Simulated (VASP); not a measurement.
Mg16O17 (a cell with a defect), 33 atoms in the cell. The cell holds a defect, 33 atoms: a = 7.369 Å, b = 7.369 Å, c = 7.369 Å, α = 109.47°, β = 109.47°, γ = 109.47°. The cell was built by a generator and needn't be a form met in nature.

* Program: VASP 6.6.1
* Task: single point
* Functional: PBE
* Potentials or basis: VASP PAW PBE potentials, release 64 (Mg, O)
* Cutoff: 520 eV
* k mesh: 1 × 1 × 1, shifted
* Occupations: fermi-dirac, width 0.01 eV
* Spin: no spin polarisation
* Dipole correction: no
* Further INCAR settings: LREAL = Auto; ALGO = Normal; EDIFF = 1e-06; NBANDS = 89

Potentials or basis: VASP PAW PBE potentials, release 64 (Mg, O).

Run with:

```bash
$ cat potpaw_PBE.64/Mg/POTCAR potpaw_PBE.64/O/POTCAR > POTCAR
$ mpirun -np 1 vasp_std > vasp.out
```

Hardware: 1 thread of AMD EPYC 9R14 (Zen 4), with other jobs on the host.

Question: Estimate the wall time of this run.

Answer: Wall time 70 s on 1 thread of AMD EPYC 9R14 (Zen 4) (shared host), peak memory 0.37 GiB. Counts: scf iterations 16, k points 1.
